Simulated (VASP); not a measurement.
A run of VASP 6.6.1:

File INCAR:

```
  ALGO = Fast
  EDIFF = 1E-6
  ENCUT = 520
  GGA = PE
  ISIF = 2
  ISMEAR = 0
  LASPH = True
  LCHARG = False
  LREAL = Auto
  LWAVE = False
  NBANDS = 110
  NELM = 100
  PREC = Accurate
  SIGMA = 0.1
```

KPOINTS

```
k-points
0
Gamma
  2 2 3
```

Contents of POSCAR:

```
Nb8P8S7
1.0
    0.0000000000      0.0000000000      9.3835040000
    6.8276160000      0.0000000000      0.0000000000
    1.7069040000      5.8982030000     -2.3458760000
Nb P S
8 8 7
Direct
    0.3215194909      0.4530149845      0.2513033207
    0.1872914757      0.0684077958      0.7405699668
    0.2906677678      0.9508938635      0.2224687757
    0.1742715488      0.5681498816      0.7495915281
    0.8148288168      0.4294855821      0.2579848472
    0.6849320737      0.0534773122      0.7572842101
    0.8241352018      0.9289136693      0.2525913401
    0.7051181979      0.5471063132      0.7728918452
    0.1117005113      0.2623986366     -0.0096227614
    0.3809776105      0.2584037022     -0.0011437382
    0.1145572968      0.7522775918     -0.0034205333
    0.3788827935      0.7527599348     -0.0178145784
    0.6192991541      0.2368775247      0.0085870222
    0.8853237855      0.2363856201      0.0067225560
    0.6217437945      0.7471803433      0.0168753093
    0.8820620752      0.7467874361      0.0004019868
    0.1126655119      0.4047713856      0.4241576629
    0.3941353846      0.1170013852      0.5696626583
    0.1109034011      0.8896097646      0.4296610340
    0.6115674594      0.3759241577      0.4282292420
    0.8865728832      0.0935413353      0.5763140061
    0.4628563040      0.6957890181      0.5165174885
    0.8863049966      0.6076358265      0.5711902422
```

Potentials or basis: VASP PAW PBE potentials, release 64 (Nb_sv, P, S).

Launch:

```bash
$ cat potpaw_PBE.64/Nb_sv/POTCAR potpaw_PBE.64/P/POTCAR potpaw_PBE.64/S/POTCAR > POTCAR
$ mpirun -np 1 vasp_std > vasp.out
```

Hardware: 1 thread of Intel(R) Xeon(R) 6975P-C (Granite Rapids) (shared host).

Task: Estimate the wall time of this run.

Result: Wall time 19 min on 1 thread of Intel(R) Xeon(R) 6975P-C (Granite Rapids), on a shared host, peak memory 0.57 GiB. Counts: scf iterations 43, k points 8.
